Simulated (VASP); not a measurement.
# ReB2 (P6_3/mmc) in VASP: a series of runs

Runs on ReB2. Level: PBEsol. Tasks: single point.

Everything below comes from runs of VASP 6.6.1. Logs are shortened: lines on timing, memory, paths and dates and some standing lists are left out, and cuts for length are marked.

### 1 The cell of the first run

The structure is hexagonal, space group P6_3/mmc (No. 194). The conventional cell has a = 2.800 Å, b = 2.800 Å, c = 7.220 Å, α = 90.00°, β = 90.00°, γ = 120.00°. Re (site symmetry -6m2) has 8 B at 2.15 to 2.18 Å and 6 Re at 2.80 Å within 2.8 Å. Within 2.3 Å of B (site symmetry 3m) lie 3 B at 1.76 Å and 4 Re at 2.15 to 2.18 Å.

### 2 Single point, PBEsol

The input, INCAR:

```
SYSTEM = ReB2
PREC = Accurate
ENCUT = 520
EDIFF = 1E-6
ISMEAR = -1
SIGMA = 0.15
LREAL = .FALSE.
LASPH = .TRUE.
NELM = 80
ALGO = Normal
ISIF = 2
LWAVE = .FALSE.
LCHARG = .TRUE.
GGA = PS
LELF = .TRUE.
LVHAR = .TRUE.
NBANDS = 22
```

The input, KPOINTS:

```
Automatic mesh
0
G
  11 11 4
  0 0 0
```

The input, POSCAR:

```
ReB2
1.0
    2.7999192154      0.0000000000      0.0000000000
   -1.3999596077      2.4248014867      0.0000000000
    0.0000000000      0.0000000000      7.2199296181
Re B
2 4
Direct
    0.3333333333      0.6666666667      0.2500000000
    0.6666666667      0.3333333333      0.7500000000
    0.3333333333      0.6666666667      0.5480000000
    0.6666666667      0.3333333333      0.0480000000
    0.3333333333      0.6666666667      0.9520000000
    0.6666666667      0.3333333333      0.4520000000
```

Potentials or basis: VASP PAW PBE potentials, release 64 (Re, B).

On the command line:

```
$ cat potpaw_PBE.64/Re/POTCAR potpaw_PBE.64/B/POTCAR > POTCAR
$ mpirun -np 1 vasp_std > vasp.out
```

OUTCAR:

```text
SYSTEM = ReB2
   PREC = Accurate
   ENCUT = 520
   EDIFF = 1E-6
   ISMEAR = -1
   LREAL = .FALSE.
   LASPH = .TRUE.
   NELM = 80
   ISIF = 2
   GGA = PS

 ion  position               nearest neighbor table
   1  0.333  0.667  0.250-   3 2.15   5 2.15   4 2.18   6 2.18   4 2.18   6 2.18   4 2.18   6 2.18

   2  0.667  0.333  0.750-   4 2.15   6 2.15   3 2.18   5 2.18   5 2.18   3 2.18   3 2.18   5 2.18

   3  0.333  0.667  0.548-   6 1.76   6 1.76   6 1.76   1 2.15   2 2.18   2 2.18   2 2.18
   4  0.667  0.333  0.048-   5 1.76   5 1.76   5 1.76   2 2.15   1 2.18   1 2.18   1 2.18
   5  0.333  0.667  0.952-   4 1.76   4 1.76   4 1.76   1 2.15   2 2.18   2 2.18   2 2.18
   6  0.667  0.333  0.452-   3 1.76   3 1.76   3 1.76   2 2.15   1 2.18   1 2.18   1 2.18

  LATTYP: Found a hexagonal cell.
 ALAT       =     2.7999192154
 C/A-ratio  =     2.5786206896

  Lattice vectors:

 A1 = (   2.7999192154,   0.0000000000,   0.0000000000)
 A2 = (  -1.3999596077,   2.4248014867,   0.0000000000)
 A3 = (   0.0000000000,   0.0000000000,   7.2199296181)

Analysis of symmetry for initial positions (statically):
=====================================================================
 Subroutine PRICEL returns:
 Original cell was already a primitive cell.

 Routine SETGRP: Setting up the symmetry group for a
 hexagonal supercell.

 Subroutine GETGRP returns: Found 24 space group operations
 (whereof 12 operations were pure point group operations)
 out of a pool of 24 trial point group operations.

The static configuration has the point symmetry D_3d.
 The point group associated with its full space group is D_6h.

Analysis of symmetry for dynamics (positions and initial velocities):
=====================================================================
 Subroutine PRICEL returns:
 Original cell was already a primitive cell.

 Routine SETGRP: Setting up the symmetry group for a
 hexagonal supercell.

 Subroutine GETGRP returns: Found 24 space group operations
 (whereof 12 operations were pure point group operations)
 out of a pool of 24 trial point group operations.

The dynamic configuration has the point symmetry D_3d.
 The point group associated with its full space group is D_6h.

 Subroutine INISYM returns: Found 24 space group operations
 (whereof 12 operations are pure point group operations),
 and found     1 'primitive' translations

----------------------------------------------------------------------------------------

                                     Primitive cell

  volume of cell :      49.0179

  direct lattice vectors                    reciprocal lattice vectors
     2.799919215  0.000000000  0.000000000     0.357153162  0.206202447  0.000000000
    -1.399959608  2.424801487  0.000000000     0.000000000  0.412404894  0.000000000
     0.000000000  0.000000000  7.219929618     0.000000000  0.000000000  0.138505505

  length of vectors
     2.799919215  2.799919490  7.219929618     0.412404934  0.412404894  0.138505505

  position of ions in fractional coordinates (direct lattice)
     0.333333333  0.666666667  0.250000000
     0.666666667  0.333333333  0.750000000
     0.333333333  0.666666667  0.548000000
     0.666666667  0.333333333  0.048000000
     0.333333333  0.666666667  0.952000000
     0.666666667  0.333333333  0.452000000

  ion indices of the primitive-cell ions
   primitive index   ion index
                 1           1
                 2           2
                 3           3
                 4           4
                 5           5
                 6           6

----------------------------------------------------------------------------------------

 KPOINTS: Automatic mesh

Automatic generation of k-mesh.
 Grid dimensions read from file:
 generate k-points for:   11   11    4

 Generating k-lattice:

  Cartesian coordinates                     Fractional coordinates (reciprocal lattice)
     0.032468469  0.018745677  0.000000000     0.090909091  0.000000000  0.000000000
     0.000000000  0.037491354  0.000000000     0.000000000  0.090909091  0.000000000
     0.000000000  0.000000000  0.034626376     0.000000000  0.000000000  0.250000000

  Length of vectors
     0.037491358  0.037491354  0.034626376

  Shift w.r.t. Gamma in fractional coordinates (k-lattice)
     0.000000000  0.000000000  0.000000000

 Subroutine IBZKPT returns following result:
 ===========================================

 Found     48 irreducible k-points:

 Following reciprocal coordinates:
            Coordinates               Weight
  0.000000  0.000000  0.000000      1.000000
  0.090909  0.000000  0.000000      6.000000
  0.181818  0.000000  0.000000      6.000000
  0.272727  0.000000  0.000000      6.000000
  0.363636  0.000000  0.000000      6.000000
  0.454545  0.000000  0.000000      6.000000
[... 16 lines left out ...]
  0.090909  0.090909  0.250000     12.000000
  0.181818  0.090909  0.250000     24.000000
 [... further k-points ...]
   k-points           NKPTS =     48   k-points in BZ     NKDIM =     48   number of bands    NBANDS=     22
   number of dos      NEDOS =    301   number of ions     NIONS =      6
   total plane-waves  NPLWV =  31104
   dimension x,y,z NGX =    24 NGY =   24 NGZ =   54
   dimension x,y,z NGXF=    48 NGYF=   48 NGZF=  108
   ions per type =               2   4
   NGX,Y,Z   is equivalent  to a cutoff of  14.25, 14.25, 12.43 a.u.
   NGXF,Y,Z  is equivalent  to a cutoff of  28.50, 28.50, 24.87 a.u.
 SYSTEM =  ReB2
   PREC   = accura    normal or accurate (medium, high low for compatibility)
   ISTART =      0    job   : 0-new  1-cont  2-samecut
   ICHARG =      2    charge: 1-file 2-atom 10-const
   ISPIN  =      1    spin polarized calculation?
   LNONCOLLINEAR =      F non collinear calculations
   LSORBIT =      F    spin-orbit coupling
   LASPH  =      T    aspherical Exc in radial PAW
   ENCUT  =  520.0 eV  38.22 Ry    6.18 a.u.   5.21  5.21 13.42*2*pi/ulx,y,z
   NELM   =     80;   NELMIN=  2; NELMDL= -5     # of ELM steps
   EDIFF  = 0.1E-05   stopping-criterion for ELM
   LREAL  =      F    real-space projection
   EDIFFG = 0.1E-04   stopping-criterion for IOM
   NSW    =      0    number of steps for IOM
   IBRION =     -1    ionic relax: 0-MD 1-quasi-New 2-CG
   NFREE  =      0    steps in history (QN), initial steepest desc. (CG)
   ISIF   =      2    stress and relaxation
   ISYM   =      2    0-nonsym 1-usesym 2-fastsym
   POTIM  = 0.5000    time-step for ionic-motion
   TEBEG  =    0.0;   TEEND  =   0.0 temperature during run
   PSTRESS=    0.0 pullay stress
   NELECT =      26.0000    total number of electrons
   NUPDOWN=      -1.0000    fix difference up-down
   EMIN   =  10.00;   EMAX   =-10.00  energy-range for DOS
   EFERMI =   0.00;   METHOD = LEGACY
   ISMEAR =    -1;   SIGMA  =   0.15  broadening in eV -4-tet -1-fermi 0-gaus
   EFERMI_NEDOS =   21; number of points for ismear=-14 and -15
   IALGO  =     38    algorithm
   IMIX   =      4    mixing-type and parameters
     AMIX     =   0.40;   BMIX     =  1.00
     AMIX_MAG =   1.60;   BMIX_MAG =  1.00
  volume/ion in A,a.u.               =       8.17        55.13
  Fermi-wavevector in a.u.,A,eV,Ry     =   1.325199  2.504263 23.893900  1.756152
  Thomas-Fermi vector in A             =   2.454677
   LORBIT       =      0    0 simple, 1 ext, 2 COOP (PROOUT), +10 PAW based schemes
   GGA     = PS    functional components
   LHFCALC =     F    Hartree Fock is set to
   AEXX    =    0.0000 exact exchange contribution
   IVDW    =     0    specifies the selected vdW correction
   LEPSILON=     F    determine dielectric tensor
   LRPA    =     F    only Hartree local field effects (RPA)
 non-spin polarized calculation
  energy-cutoff  :      520.00
  volume of cell :       49.02
 maximum number of plane-waves:      1335
 NGX is ok and might be reduce to    24
   NGX = 11   NGY = 11   NGZ = 27

 number of electron      25.9999999 magnetization

 Free energy of the ion-electron system (eV)
  ---------------------------------------------------
  ext. energy  EPLUGINS =         0.00000000
  ---------------------------------------------------
  free energy    TOTEN  =       -56.96633671 eV

  energy without entropy =      -56.88046194  energy(sigma->0) =      -56.92339933

 E-fermi :   9.1843     XC(G=0): -13.7335

 val. band max:        9.1518799975   @ k =   0.0909   0.0909   0.0000
 cond. band min:       9.2157836550   @ k =   0.4545   0.0909   0.2500
 fundamental gap:      0.0639036575
 Fermi energy:         9.1842968840

 k-point     1 :       0.0000    0.0000    0.0000
  band No.  band energies     occupation
      1      -5.9222      2.00000
      2      -3.3779      2.00000
      3      -1.5344      2.00000
      4       1.4346      2.00000
      5       5.0643      2.00000
      6       5.6390      2.00000
[... 14 lines left out ...]
     21      16.1567      0.00000
     22      16.1567      0.00000

 k-point     2 :       0.0909    0.0000    0.0000
  band No.  band energies     occupation
      1      -5.7264      2.00000
      2      -3.2797      2.00000
      3      -1.2343      2.00000
      4       1.6916      2.00000
      5       4.9679      2.00000
      6       4.9953      2.00000
[... 14 lines left out ...]
     21      16.1251      0.00000
     22      16.7359      0.00000

 k-point     3 :       0.1818    0.0000    0.0000
  band No.  band energies     occupation
      1      -5.1617      2.00000
      2      -2.9872      2.00000
      3      -0.4247      2.00000
      4       2.3325      2.00000
      5       3.8116      2.00000
      6       4.3528      2.00000
[... 14 lines left out ...]
     21      16.1433      0.00000
     22      18.2487      0.00000

 k-point     4 :       0.2727    0.0000    0.0000
  band No.  band energies     occupation
      1      -4.2843      2.00000
      2      -2.5078      2.00000
      3       0.5598      2.00000
      4       2.5297      2.00000
      5       2.6458      2.00000
      6       3.4735      2.00000
[... 14 lines left out ...]
     21      17.1942      0.00000
     22      18.8457      0.00000

 k-point     5 :       0.3636    0.0000    0.0000
  band No.  band energies     occupation
      1      -3.1693      2.00000
      2      -1.8577      2.00000
      3       0.9480      2.00000
      4       1.2934      2.00000
      5       1.8594      2.00000
      6       3.1080      2.00000
[... 14 lines left out ...]
     21      17.3357      0.00000
     22      17.6790      0.00000

 k-point     6 :       0.4545    0.0000    0.0000
  band No.  band energies     occupation
      1      -1.9820      2.00000
      2      -1.1102      2.00000
      3      -0.0019      2.00000
      4       0.2388      2.00000
      5       1.6670      2.00000
      6       2.8449      2.00000
[... 14 lines left out ...]
     21      17.3687      0.00000
     22      17.8966      0.00000

 k-point     7 :       0.0909    0.0909    0.0000
  band No.  band energies     occupation
      1      -5.3459      2.00000
      2      -3.0841      2.00000
      3      -0.6732      2.00000
      4       2.1570      2.00000
      5       4.1858      2.00000
      6       4.6110      2.00000
[... 324 lines left out ...]
      6       3.6151      2.00000
[... 14 lines left out ...]
     21      17.6916      0.00000
     22      19.2078      0.00000

 k-point    21 :       0.3636    0.0000    0.2500
  band No.  band energies     occupation
      1      -3.0381      2.00000
      2      -2.1482      2.00000
      3       0.9539      2.00000
      4       1.6846      2.00000
      5       2.0393      2.00000
      6       3.1339      2.00000
[... 14 lines left out ...]
     21      18.0448      0.00000
     22      18.4330      0.00000

 k-point    22 :       0.4545    0.0000    0.2500
  band No.  band energies     occupation
      1      -1.9649      2.00000
      2      -1.3354      2.00000
      3      -0.1201      2.00000
      4       0.8880      2.00000
      5       1.7480      2.00000
      6       2.8332      2.00000
[... 14 lines left out ...]
     21      17.5630      0.00000
     22      17.9949      0.00000

 k-point    23 :       0.0909    0.0909    0.2500
  band No.  band energies     occupation
      1      -5.1338      2.00000
      2      -3.6599      2.00000
      3       0.0006      2.00000
      4       1.8599      2.00000
      5       4.4281      2.00000
      6       4.7497      2.00000
[... 14 lines left out ...]
     21      16.6743      0.00000
     22      17.9117      0.00000

 k-point    24 :       0.1818    0.0909    0.2500
  band No.  band energies     occupation
      1      -4.4313      2.00000
      2      -3.1441      2.00000
      3       0.7939      2.00000
      4       2.3218      2.00000
      5       3.6879      2.00000
      6       3.9622      2.00000
[... 14 lines left out ...]
     21      17.2610      0.00000
     22      18.9137      0.00000

 [... further k-points ...]

------------------------ aborting loop because EDIFF is reached ----------------------------------------

  FORCE on cell =-STRESS in cart. coord.  units (eV):
  Direction    XX          YY          ZZ          XY          YZ          ZX
  --------------------------------------------------------------------------------------
  -------------------------------------------------------------------------------------
  Total       12.2330282     12.2330314     17.2052162      0.0000000      0.0000000      0.0000000
  in kB      399.8433736    399.8434784    562.3621223      0.0000000      0.0000000      0.0000000
  external PRESSURE =     454.0163248 kB  Pullay stress =       0.0000000 kB

 VOLUME and BASIS-vectors are now :
 -----------------------------------------------------------------------------
  energy-cutoff  :      520.00
  volume of cell :       49.02
      direct lattice vectors                 reciprocal lattice vectors
     2.799919215  0.000000000  0.000000000     0.357153162  0.206202447  0.000000000
    -1.399959608  2.424801487  0.000000000     0.000000000  0.412404894  0.000000000
     0.000000000  0.000000000  7.219929618     0.000000000  0.000000000  0.138505505

 POSITION                                       TOTAL-FORCE (eV/Angst)
 -----------------------------------------------------------------------------------
     -0.00000      1.61653      1.80498         0.000000     -0.000000      0.000000
      1.39996      0.80827      5.41495         0.000000      0.000000      0.000000
     -0.00000      1.61653      3.95652         0.000000     -0.000000     -0.026842
      1.39996      0.80827      0.34656        -0.000000      0.000000     -0.026842
     -0.00000      1.61653      6.87337        -0.000000     -0.000000      0.026842
      1.39996      0.80827      3.26341         0.000000      0.000000      0.026842
 -----------------------------------------------------------------------------------
    total drift:                               -0.000000      0.000000     -0.000000

  FREE ENERGIE OF THE ION-ELECTRON SYSTEM (eV)
  ---------------------------------------------------
  free  energy   TOTEN  =       -56.9663367091 eV

  energy  without entropy=      -56.8804619428  energy(sigma->0) =      -56.92339933
```

Wall time 57 s (1 thread of Intel Xeon Platinum 8259CL at 2.50GHz (Skylake/Cascade Lake), shared host); peak memory 0.2 GiB.

What came out:

* Free energy: -56.9663 eV
* Pressure: 45.4 GPa
* Largest force: 0.027 eV/Å
* Band gap on the k mesh: zero (bands 13 and 14 overlap by 3.26 eV)

Forces in eV/Å, atoms in the order of the input:
```
Re   0.000  0.000  0.000
Re   0.000  0.000  0.000
B    0.000  0.000 -0.027
B    0.000  0.000 -0.027
B    0.000  0.000  0.027
B    0.000  0.000  0.027
```

Stress tensor (GPa, compression positive):
```
39.98  0.00  0.00
 0.00 39.98  0.00
 0.00  0.00 56.24
```

Caveat: the stress differs along the axes, from 40 to 56 GPa; the PAW data sets were made with another functional, which shifts forces and pressure a little; spin-orbit coupling is left out, which moves the levels of the heavy elements.

### 3 Single point, PBEsol

This run uses another cell than the first one, of 8.40 Å³/atom.

The input, INCAR:

```
ALGO     = Normal         # electronic algorithm
EDIFF    = 1E-6           # SCF threshold, eV
ENCUT    = 520            # plane-wave cutoff, eV
GGA      = PS             # functional
ISIF     = 2              # what is computed and relaxed
ISMEAR   = -1             # smearing method
LASPH    = True           # aspherical terms in the spheres
LCHARG   = True           # write CHGCAR
LELF     = True           # ELF
LREAL    = False          # projectors in reciprocal space
LVHAR    = True         
LWAVE    = False          # write WAVECAR
NBANDS   = 22             # bands
NELM     = 80             # most SCF steps
PREC     = Accurate       # precision mode
SIGMA    = 0.15           # smearing width, eV
```

The input, KPOINTS:

```
k-points
0
Gamma
  11 11 4
```

POSCAR: that of step 2 with these lines changed.

```diff
@@ -2,5 +2,5 @@
 1.0
-    2.7999192154      0.0000000000      0.0000000000
-   -1.3999596077      2.4248014867      0.0000000000
-    0.0000000000      0.0000000000      7.2199296181
+    2.8256079825      0.0000000000      0.0000000000
+   -1.4128039913      2.4470486146      0.0000000000
+    0.0000000000      0.0000000000      7.2861712046
 Re B
```

Potentials or basis: VASP PAW PBE potentials, release 64 (Re, B).

On the command line:

```
$ cat potpaw_PBE.64/Re/POTCAR potpaw_PBE.64/B/POTCAR > POTCAR
$ mpirun -np 1 vasp_std > vasp.out
```

Wall time 67 s (1 thread of Intel Xeon Platinum 8259CL at 2.50GHz (Skylake/Cascade Lake), shared host); peak memory 0.21 GiB.

Results (log left out):

- Free energy: -57.2916 eV
- Pressure: 31.2 GPa
- Largest force: 0.012 eV/Å
- Band gap on the k mesh: zero (bands 13 and 14 overlap by 3.15 eV)

Forces on the atoms (eV/Å):
```
Re   0.000  0.000  0.000
Re   0.000  0.000  0.000
B    0.000  0.000 -0.012
B    0.000  0.000 -0.012
B    0.000  0.000  0.012
B    0.000  0.000  0.012
```

Stress tensor (GPa, compression positive):
```
27.36  0.00  0.00
 0.00 27.36  0.00
 0.00  0.00 38.90
```

Levels at points of the mesh, in eV from the Fermi level:
```tsv
k point	band 11	band 12	band 13	band 14	band 15	band 16
(0.00, 0.00, 0.00)	-2.32	-2.32	0.24	0.24	2.54	2.54
(0.00, 0.00, 0.50)	-1.10	-1.10	-1.10	-1.10	4.07	4.07
```

Caveat: the stress differs along the axes, from 27 to 39 GPa; the PAW data sets were made with another functional, which shifts forces and pressure a little; spin-orbit coupling is left out, which moves the levels of the heavy elements.

### 4 Single point, PBEsol

This run uses another cell than the first one, of 8.62 Å³/atom.

The input, INCAR:

```
SYSTEM = ReB2
PREC = Accurate
ENCUT = 520
EDIFF = 1E-6
ISMEAR = -1
SIGMA = 0.15
LREAL = .FALSE.
LASPH = .TRUE.
NELM = 60
ALGO = Normal
ISIF = 2
LWAVE = .FALSE.
LCHARG = .FALSE.
GGA = PS
NBANDS = 22
```

The input, KPOINTS:

```
regular mesh
0
G
  11 11 4
  0 0 0
```

POSCAR: that of step 3 with these lines changed.

```diff
@@ -2,5 +2,5 @@
 1.0
-    2.8256079825      0.0000000000      0.0000000000
-   -1.4128039913      2.4470486146      0.0000000000
-    0.0000000000      0.0000000000      7.2861712046
+    2.8508379602      0.0000000000      0.0000000000
+   -1.4254189801      2.4688984191      0.0000000000
+    0.0000000000      0.0000000000      7.3512297471
 Re B
```

On the command line:

```
$ cat potpaw_PBE.64/Re/POTCAR potpaw_PBE.64/B/POTCAR > POTCAR
$ mpirun -np 1 vasp_std > vasp.out
```

It took 70 s on 1 thread of Intel Xeon Platinum 8259CL at 2.50GHz (Skylake/Cascade Lake), shared host; peak memory 0.2 GiB.

It converged, with:

| Item | Value |
| --- | --- |
| Free energy | -57.5038 eV |
| Pressure | 18.8 GPa |
| Band gap on the k mesh | zero (bands 13 and 14 overlap by 3.05 eV) |

Stress tensor (GPa, compression positive):
```
16.31  0.00  0.00
 0.00 16.31  0.00
 0.00  0.00 23.66
```

Levels at points of the mesh, in eV from the Fermi level:
| k point | band 10 | band 11 | band 12 | band 13 | band 14 | band 15 | band 16 | band 17 |
| --- | --- | --- | --- | --- | --- | --- | --- | --- |
| (0.00, 0.00, 0.00) | -2.52 | -2.25 | -2.25 | 0.22 | 0.22 | 2.50 | 2.50 | 4.03 |
| (0.00, 0.00, 0.50) | -2.84 | -1.07 | -1.07 | -1.07 | -1.07 | 3.98 | 3.98 | 3.98 |

Caveat: the stress differs along the axes, from 16 to 24 GPa; the PAW data sets were made with another functional, which shifts forces and pressure a little; spin-orbit coupling is left out, which moves the levels of the heavy elements.

(Continued in part 2 of 2.)

The gap in the log of VASP goes by the Fermi energy; the results here count the filled bands.